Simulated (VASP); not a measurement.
## GeW: the relaxed cell at several levels

Aim: relax GeW with several functionals and dispersion schemes, and compare the cells. The levels: PBE, LDA, PBEsol, r2SCAN, PBE + D3(BJ), SCAN + D3(BJ), TPSS + D4, optB88-vdW and RPBE + D3(BJ). The cell is invented: it takes the structure of a Materials Project entry for MoWC2 (space group 25 there), with some of its atoms replaced by other elements, volume scaled by an estimate. It may not be a known or stable phase. LASPH is on for some levels and off for others; the table marks which.

Main program and level: VASP 6.6.1; PBE; plane waves and PAW (W, Ge_d), in the first sound run; inputs show where later runs differ.

### Step 1. The starting structure

Before any relaxation, the start is as follows. The structure is orthorhombic, space group Pmm2 (No. 25). The conventional cell has a = 3.090 Å, b = 3.180 Å, c = 5.511 Å, α = 90.00°, β = 90.00°, γ = 90.00°. W has 6 Ge at 2.40 to 2.41 Å nearest. Nearest to W lie 6 Ge at 2.39 to 2.40 Å. Ge has 6 W at 2.39 to 2.40 Å nearest. Ge has 6 W at 2.40 to 2.41 Å nearest. It derives from MoWC2. it takes the structure of a Materials Project entry for MoWC2 (space group 25 there), with some of its atoms replaced by other elements, volume scaled by an estimate. Farther neighbours are not listed.

Structure file:

```cif
data_structure
_symmetry_space_group_name_H-M 'P 1'
_symmetry_Int_Tables_number 1
_cell_length_a 3.0902
_cell_length_b 3.1804
_cell_length_c 5.5112
_cell_angle_alpha 90.000
_cell_angle_beta 90.000
_cell_angle_gamma 90.000
_cell_volume 54.17
loop_
_atom_site_label
_atom_site_type_symbol
_atom_site_fract_x
_atom_site_fract_y
_atom_site_fract_z
_atom_site_occupancy
W1 W 0.50000 0.50000 0.16603 1
W2 W 0.50000 0.00000 0.66718 1
Ge3 Ge 0.00000 0.00000 0.99870 1
Ge4 Ge 0.00000 0.50000 0.50138 1
```

### Step 2. Relaxation with PBE

Properties are meant for the cell that this level of theory prefers, so cell and atoms are relaxed first (ISIF = 3) until forces and stress are small; EDIFFG sets the threshold. PBE, the usual starting point, adds the gradient of the density.

Input file INCAR:

```
SYSTEM = GeW
PREC = Accurate
ENCUT = 520
EDIFF = 1E-06
NELM = 100
ISMEAR = -1
SIGMA = 0.05
LREAL = .FALSE.
ALGO = Normal
GGA = PE
LORBIT = 11
LWAVE = .FALSE.
LCHARG = .FALSE.
KPAR = 2
IBRION = 2
NSW = 60
ISIF = 3
EDIFFG = -0.01
```

Input file POSCAR:

```
GeW
1.0
    3.0902380000      0.0000000000      0.0000000000
    0.0000000000      3.1804320000      0.0000000000
    0.0000000000      0.0000000000      5.5111910000
W Ge
2 2
Direct
    0.5000000000      0.5000000000      0.1660300800
    0.5000000000      0.0000000000      0.6671848100
    0.0000000000      0.0000000000      0.9987038200
    0.0000000000      0.5000000000      0.5013832800
```

Input file KPOINTS:

```
Automatic mesh
0
Gamma
6 6 4
0 0 0
```

PAW data sets: W and Ge_d (PBE family, release 64).

The run is started by

```bash
mpirun -np 2 vasp_std
```

The log of the run:

```text
[banner, memory and clock lines left out]
running    2 mpi-ranks, on    1 nodes
 distrk:  each k-point on    1 cores,    2 groups
 distr:  one band on    1 cores,    1 groups

 POSCAR found type information on POSCAR W Ge
 POSCAR found :  2 types and       4 ions
 LDA part: xc-table for (Slater+PW92), standard interpolation
 POSCAR, INCAR and KPOINTS ok, starting setup
 FFT: planning ... GRIDC
 FFT: planning ... GRID_SOFT
 FFT: planning ... GRID
 WAVECAR not read
 entering main loop
       N       E                     dE             d eps       ncg     rms          rms(c)
DAV:   1     0.316122557955E+03    0.31612E+03   -0.19952E+04  2728   0.435E+03
DAV:   2     0.188472691193E+02   -0.29728E+03   -0.29245E+03  2320   0.804E+02
DAV:   3    -0.316800708830E+02   -0.50527E+02   -0.50026E+02  2816   0.193E+02
DAV:   4    -0.335566019293E+02   -0.18765E+01   -0.18659E+01  2872   0.441E+01
DAV:   5    -0.335971649735E+02   -0.40563E-01   -0.40550E-01  2880   0.694E+00    0.389E+01
DAV:   6    -0.322315407832E+02    0.13656E+01   -0.36183E+00  3160   0.104E+01    0.179E+01
DAV:   7    -0.319761397078E+02    0.25540E+00   -0.58866E-01  3232   0.697E+00    0.358E+00
DAV:   8    -0.319572240046E+02    0.18916E-01   -0.14647E-01  3808   0.299E+00    0.787E-01
DAV:   9    -0.319498043948E+02    0.74196E-02   -0.56436E-02  3576   0.184E+00    0.180E-01
DAV:  10    -0.319497354975E+02    0.68897E-04   -0.42242E-03  3008   0.999E-01    0.821E-02
DAV:  11    -0.319497224492E+02    0.13048E-04   -0.29417E-04  2936   0.175E-01    0.570E-02
DAV:  12    -0.319497312867E+02   -0.88375E-05   -0.50833E-05  2736   0.123E-01    0.204E-02
DAV:  13    -0.319497291504E+02    0.21364E-05   -0.53699E-06  2536   0.840E-02    0.245E-03
DAV:  14    -0.319497294312E+02   -0.28087E-06   -0.10546E-06  1400   0.135E-02
   1 F= -.31949729E+02 E0= -.31945324E+02  d E =-.319497E+02
 curvature:   0.00 expect dE= 0.000E+00 dE for cont linesearch  0.000E+00
 trial: gam= 0.00000 g(F)=  0.693E-02 g(S)=  0.173E+02 ort = 0.000E+00 (trialstep = 0.100E+01)
 search vector abs. value=  0.173E+02
 bond charge predicted
       N       E                     dE             d eps       ncg     rms          rms(c)
DAV:   1    -0.139675228431E+03   -0.10773E+03   -0.52436E+03  2760   0.256E+03    0.841E+01
DAV:   2    -0.663593043592E+02    0.73316E+02   -0.31891E+02  2760   0.171E+02    0.417E+01
DAV:   3    -0.351624031422E+02    0.31197E+02   -0.89823E+01  2856   0.710E+01    0.285E+01
DAV:   4    -0.379708936878E+02   -0.28085E+01   -0.10809E+02  3768   0.232E+01    0.266E+01
DAV:   5    -0.294815120076E+02    0.84894E+01   -0.69039E+01  3512   0.170E+01    0.146E+01
DAV:   6    -0.274769874804E+02    0.20045E+01   -0.99097E+00  3104   0.109E+01    0.408E+00
DAV:   7    -0.274024182809E+02    0.74569E-01   -0.59027E-01  2992   0.625E+00    0.272E+00
DAV:   8    -0.273931094916E+02    0.93088E-02   -0.24240E-01  3288   0.216E+00    0.694E-01
DAV:   9    -0.273876205140E+02    0.54890E-02   -0.26039E-02  3120   0.169E+00    0.850E-01
DAV:  10    -0.273868534680E+02    0.76705E-03   -0.44578E-03  3224   0.828E-01    0.227E-01
DAV:  11    -0.273865417763E+02    0.31169E-03   -0.67475E-03  3568   0.262E-01    0.165E-01
DAV:  12    -0.273864218302E+02    0.11995E-03   -0.55302E-04  3264   0.178E-01    0.371E-02
DAV:  13    -0.273864134114E+02    0.84188E-05   -0.18849E-04  2992   0.431E-02    0.137E-02
DAV:  14    -0.273864120297E+02    0.13817E-05   -0.13073E-05  2832   0.205E-02    0.179E-03
DAV:  15    -0.273864121571E+02   -0.12735E-06   -0.69970E-07  1792   0.113E-02
   2 F= -.27386412E+02 E0= -.27374582E+02  d E =0.456332E+01
[... from here on, the cycles between the ionic steps are left out ...]
   3 F= -.33935111E+02 E0= -.33929036E+02  d E =-.198538E+01
   4 F= -.33993220E+02 E0= -.33987176E+02  d E =-.204349E+01
   5 F= -.33997962E+02 E0= -.33991944E+02  d E =-.204823E+01
   6 F= -.34105888E+02 E0= -.34100828E+02  d E =-.107925E+00
   7 F= -.34146543E+02 E0= -.34140218E+02  d E =-.148581E+00
   8 F= -.34128434E+02 E0= -.34123603E+02  d E =-.130471E+00
   9 F= -.34156905E+02 E0= -.34151564E+02  d E =-.158942E+00
  10 F= -.34151674E+02 E0= -.34147148E+02  d E =0.523067E-02
  11 F= -.34159667E+02 E0= -.34154661E+02  d E =-.276271E-02
  12 F= -.34160309E+02 E0= -.34155568E+02  d E =-.641690E-03
  13 F= -.34160314E+02 E0= -.34155557E+02  d E =-.647090E-03
  14 F= -.34160524E+02 E0= -.34155831E+02  d E =-.209804E-03
  15 F= -.34160523E+02 E0= -.34155828E+02  d E =-.208219E-03
  16 F= -.34160459E+02 E0= -.34155783E+02  d E =0.638355E-04
  17 F= -.34160552E+02 E0= -.34155868E+02  d E =-.290802E-04
  18 F= -.34160533E+02 E0= -.34155852E+02  d E =-.108131E-04
 curvature:  -0.26 expect dE=-0.143E-03 dE for cont linesearch -0.669E-04
 ZBRENT: interpolating
 opt :   0.5837  next Energy=   -34.160553 (dE=-0.302E-04)
 bond charge predicted
       N       E                     dE             d eps       ncg     rms          rms(c)
DAV:   1    -0.341605638783E+02   -0.30095E-04   -0.55923E-04  3176   0.319E-01    0.291E-02
DAV:   2    -0.341605519462E+02    0.11932E-04   -0.29797E-05  2936   0.866E-02    0.161E-02
DAV:   3    -0.341605484277E+02    0.35186E-05   -0.10722E-05  2960   0.455E-02    0.420E-03
DAV:   4    -0.341605482991E+02    0.12851E-06   -0.19475E-06  1352   0.129E-02
  19 F= -.34160548E+02 E0= -.34155865E+02  d E =-.257644E-04
 curvature:  -0.00 expect dE=-0.122E-06 dE for cont linesearch -0.414E-09
 trial: gam= 0.09236 g(F)=  0.308E-05 g(S)=  0.256E-04 ort = 0.578E-05 (trialstep = 0.879E+00)
 search vector abs. value=  0.327E-04
 reached required accuracy - stopping structural energy minimisation
```

Wall time 4.6 min (2 MPI ranks of Intel Xeon Platinum 8375C at 2.90GHz (Ice Lake), shared host); peak memory 0.41 GiB; 9.1 min of CPU time.

Lines that name or quote the potential files are left out of all logs, and their timing lines are given in words.

From OUTCAR (step 2):

```text
ion  position               nearest neighbor table
   1  0.500  0.500  0.166-   3 2.40   3 2.40   3 2.40   3 2.40   4 2.41   4 2.41   2 3.18   2 3.18
                             2 3.19   2 3.19
   2  0.500  0.000  0.667-   3 2.39   3 2.39   4 2.40   4 2.40   4 2.40   4 2.40   1 3.18   1 3.18
                             1 3.19   1 3.19
   3  0.000  0.000  0.999-   2 2.39   2 2.39   1 2.40   1 2.40   1 2.40   1 2.40
   4  0.000  0.500  0.501-   2 2.40   2 2.40   2 2.40   2 2.40   1 2.41   1 2.41

  LATTYP: Found a simple orthorhombic cell.
 ALAT       =     3.0902380000
 B/A-ratio  =     1.0291867487
 C/A-ratio  =     1.7834195942

 Subroutine GETGRP returns: Found  4 space group operations
 (whereof  4 operations were pure point group operations)

The static configuration has the point symmetry C_2v.

 Found     48 irreducible k-points:

   k-points           NKPTS =     48   k-points in BZ     NKDIM =     48   number of bands    NBANDS=     24

   dimension x,y,z NGX =    24 NGY =   24 NGZ =   42
   dimension x,y,z NGXF=    48 NGYF=   48 NGZF=   84

   ENCUT  =  520.0 eV  38.22 Ry    6.18 a.u.   5.75  5.91 10.25*2*pi/ulx,y,z

   NELECT =      40.0000    total number of electrons

 k-points in reciprocal lattice and weights: Automatic mesh
   0.00000000  0.00000000  0.00000000       0.007
   0.16666667  0.00000000  0.00000000       0.014
   0.33333333  0.00000000  0.00000000       0.014
   0.50000000  0.00000000  0.00000000       0.007
   0.00000000  0.16666667  0.00000000       0.014
   0.16666667  0.16666667  0.00000000       0.028
   0.33333333  0.16666667  0.00000000       0.028
   0.50000000  0.16666667  0.00000000       0.014
   0.00000000  0.33333333  0.00000000       0.014
[...]
0.33333333  0.50000000  0.50000000       0.014
   0.50000000  0.50000000  0.50000000       0.007

 average (electrostatic) potential at core
       1 -37.9472       2 -37.9465       3 -71.1238       4 -71.1240

 E-fermi :   7.7638

 k-point     1 :       0.0000    0.0000    0.0000
  band No.  band energies     occupation
    ...
     15       4.3659      2.00000
     16       4.8941      2.00000
     17       6.2570      2.00000
     18       6.3052      2.00000
     19       7.4340      1.99727
     20       8.1753      0.00053
     21       8.8354      0.00000
     22       8.8571      0.00000
     23       9.5091      0.00000
     24      10.8018      0.00000

 k-point     2 :       0.1667    0.0000    0.0000
  band No.  band energies     occupation
    ...
     16       5.5869      2.00000
     17       6.3995      2.00000
     18       6.4485      2.00000
     19       7.0013      2.00000
     20       7.3468      1.99952
     21       8.4495      0.00000
     22       8.4791      0.00000
     23      10.3393      0.00000
     24      10.8273      0.00000

 k-point     3 :       0.3333    0.0000    0.0000
  band No.  band energies     occupation
    ...
     17       6.5549      2.00000
     18       6.7457      2.00000
     19       6.7960      2.00000
     20       7.6892      1.63232
     21       7.7867      0.77512
     22       7.8267      0.44248
     23       9.4113      0.00000
     24      10.5117      0.00000

  Total       -0.0250817      0.0368847     -0.0116677      0.0000000      0.0000000      0.0000000
  in kB       -0.6272240      0.9223853     -0.2917784      0.0000000      0.0000000      0.0000000
  external PRESSURE =       0.0011276 kB  Pullay stress =       0.0000000 kB

  energy-cutoff  :      520.00
  volume of cell :       64.07
      direct lattice vectors                 reciprocal lattice vectors
     3.625200707  0.000000000  0.000000000     0.275846796  0.000000000  0.000000000
     0.000000000  3.200390319  0.000000000     0.000000000  0.312461888  0.000000000
     0.000000000  0.000000000  5.522162354     0.000000000  0.000000000  0.181088482

 POSITION                                       TOTAL-FORCE (eV/Angst)
 -----------------------------------------------------------------------------------
      1.81260      1.60020      0.91786         0.000000      0.000000      0.003598
      1.81260      0.00000      3.67914         0.000000      0.000000     -0.001196
      0.00000      0.00000      0.00204         0.000000      0.000000      0.003624
      0.00000      1.60020      2.76367         0.000000      0.000000     -0.006026
 -----------------------------------------------------------------------------------
    total drift:                                0.000000      0.000000     -0.000371

  FREE ENERGIE OF THE ION-ELECTRON SYSTEM (eV)
  ---------------------------------------------------
  free  energy   TOTEN  =       -34.1605482991 eV

  energy  without entropy=      -34.1511814604  energy(sigma->0) =      -34.15586488

 reached required accuracy - stopping structural energy minimisation

 total charge
# of ion       s       p       d       tot
------------------------------------------
    1        0.527   0.562   4.207   5.296
    2        0.527   0.562   4.208   5.297
    3        1.119   1.377  10.097  12.593
    4        1.119   1.377  10.097  12.592
--------------------------------------------------
tot          3.292   3.878  28.609  35.778

[... 3 further parts left out ...]
```

CONTCAR:

```
GeW
   1.00000000000000
     3.6252007071266910    0.0000000000000000    0.0000000000000000
     0.0000000000000000    3.2003903189291152    0.0000000000000000
     0.0000000000000000    0.0000000000000000    5.5221623543071621
  W               Ge
     2     2
Direct
     0.5000000000000000    0.5000000000000000    0.1662141478031146
     0.5000000000000000    0.0000000000000000    0.6662501893692604
     0.0000000000000000    0.0000000000000000    0.0003686247045864
     0.0000000000000000    0.5000000000000000    0.5004690281230412
```

The k-mesh is coarse for a metal. After so large a change of volume the plane waves of the start cell no longer fit, so the final stress carries a basis-set error. The data set W keeps the semicore shell frozen, which is cheaper and a little less accurate. The run keeps the 4 symmetry operations of its start, so it cannot find a distortion of lower symmetry.

Relaxation path:

```
step  energy less that of the first step (eV)  largest force (eV/Å)  pressure (GPa)  volume (Å³)
   1                                   0.0000                0.2326           62.26        54.17
   2                                   4.5633                0.0215          -31.58       106.26
   3                                  -1.9854                0.0546           -8.45        68.42
   4                                  -2.0435                0.0666           -3.33        66.55
   5                                  -2.0482                0.0707           -1.41        65.90
   6                                  -2.1562                0.0208           -0.74        65.08
   7                                  -2.1968                0.0217            0.18        64.34
   8                                  -2.1787                0.1090            3.34        62.70
   9                                  -2.2072                0.0574            1.25        63.68
  10                                  -2.2019                0.0727           -2.88        64.86
  11                                  -2.2099                0.0525           -0.26        64.12
  12                                  -2.2106                0.0501           -0.01        64.01
  13                                  -2.2106                0.0470           -0.02        64.02
  14                                  -2.2108                0.0162            0.42        63.98
  15                                  -2.2108                0.0183            0.18        63.98
  16                                  -2.2107                0.0137           -0.14        64.13
  17                                  -2.2108                0.0050            0.08        64.06
  18                                  -2.2108                0.0087           -0.30        64.08
  19                                  -2.2108                0.0060            0.00        64.07
```

```
     cell as run  before  after   change
           a (Å)   3.090  3.625  +17.3 %
           b (Å)   3.180  3.200   +0.6 %
           c (Å)   5.511  5.522   +0.2 %
volume (Å³/atom)   13.54  16.02  +18.3 %
```

Final coordinates:

```cif
data_structure
_symmetry_space_group_name_H-M 'P 1'
_symmetry_Int_Tables_number 1
_cell_length_a 3.6252
_cell_length_b 3.2004
_cell_length_c 5.5222
_cell_angle_alpha 90.000
_cell_angle_beta 90.000
_cell_angle_gamma 90.000
_cell_volume 64.07
loop_
_atom_site_label
_atom_site_type_symbol
_atom_site_fract_x
_atom_site_fract_y
_atom_site_fract_z
_atom_site_occupancy
W1 W 0.50000 0.50000 0.16621 1
W2 W 0.50000 0.00000 0.66625 1
Ge3 Ge 0.00000 0.00000 0.00037 1
Ge4 Ge 0.00000 0.50000 0.50047 1
```

Numbers from this step:

```yaml
electrons: 40
bands: 24
irreducible_k_points: 48
symmetry_operations: 4
free_energy_toten: -34.16 eV
energy_at_zero_smearing: -34.16 eV
fermi_energy: 7.764 eV
pressure: 1.13e-4 GPa
metallic: yes
scf_cycles_over_all_ionic_steps: 151
```

It ends with a largest force of 0.006 eV/Å and a pressure of 0.00 GPa.

[end of part 1 of 4]

[Lines on the potential files, build, host, timing and source positions are cut from VASP's logs without a mark.]

[Logs are printed without paths, hosts, clocks, repeated set-up lines and the standing remarks that a program may print on its own settings, such as how far it seeks lower states.]

[Hosts, paths, dates, database ids (printed as entryN), source tags and the programs' standing remarks are cut or masked in the printed files.]

[A measured line is paired with the nearest computed mode of its activity, which favours agreement.]

[In band tables of VASP the shares of atoms and orbitals are scaled to a sum of 1 inside the atoms' spheres.]
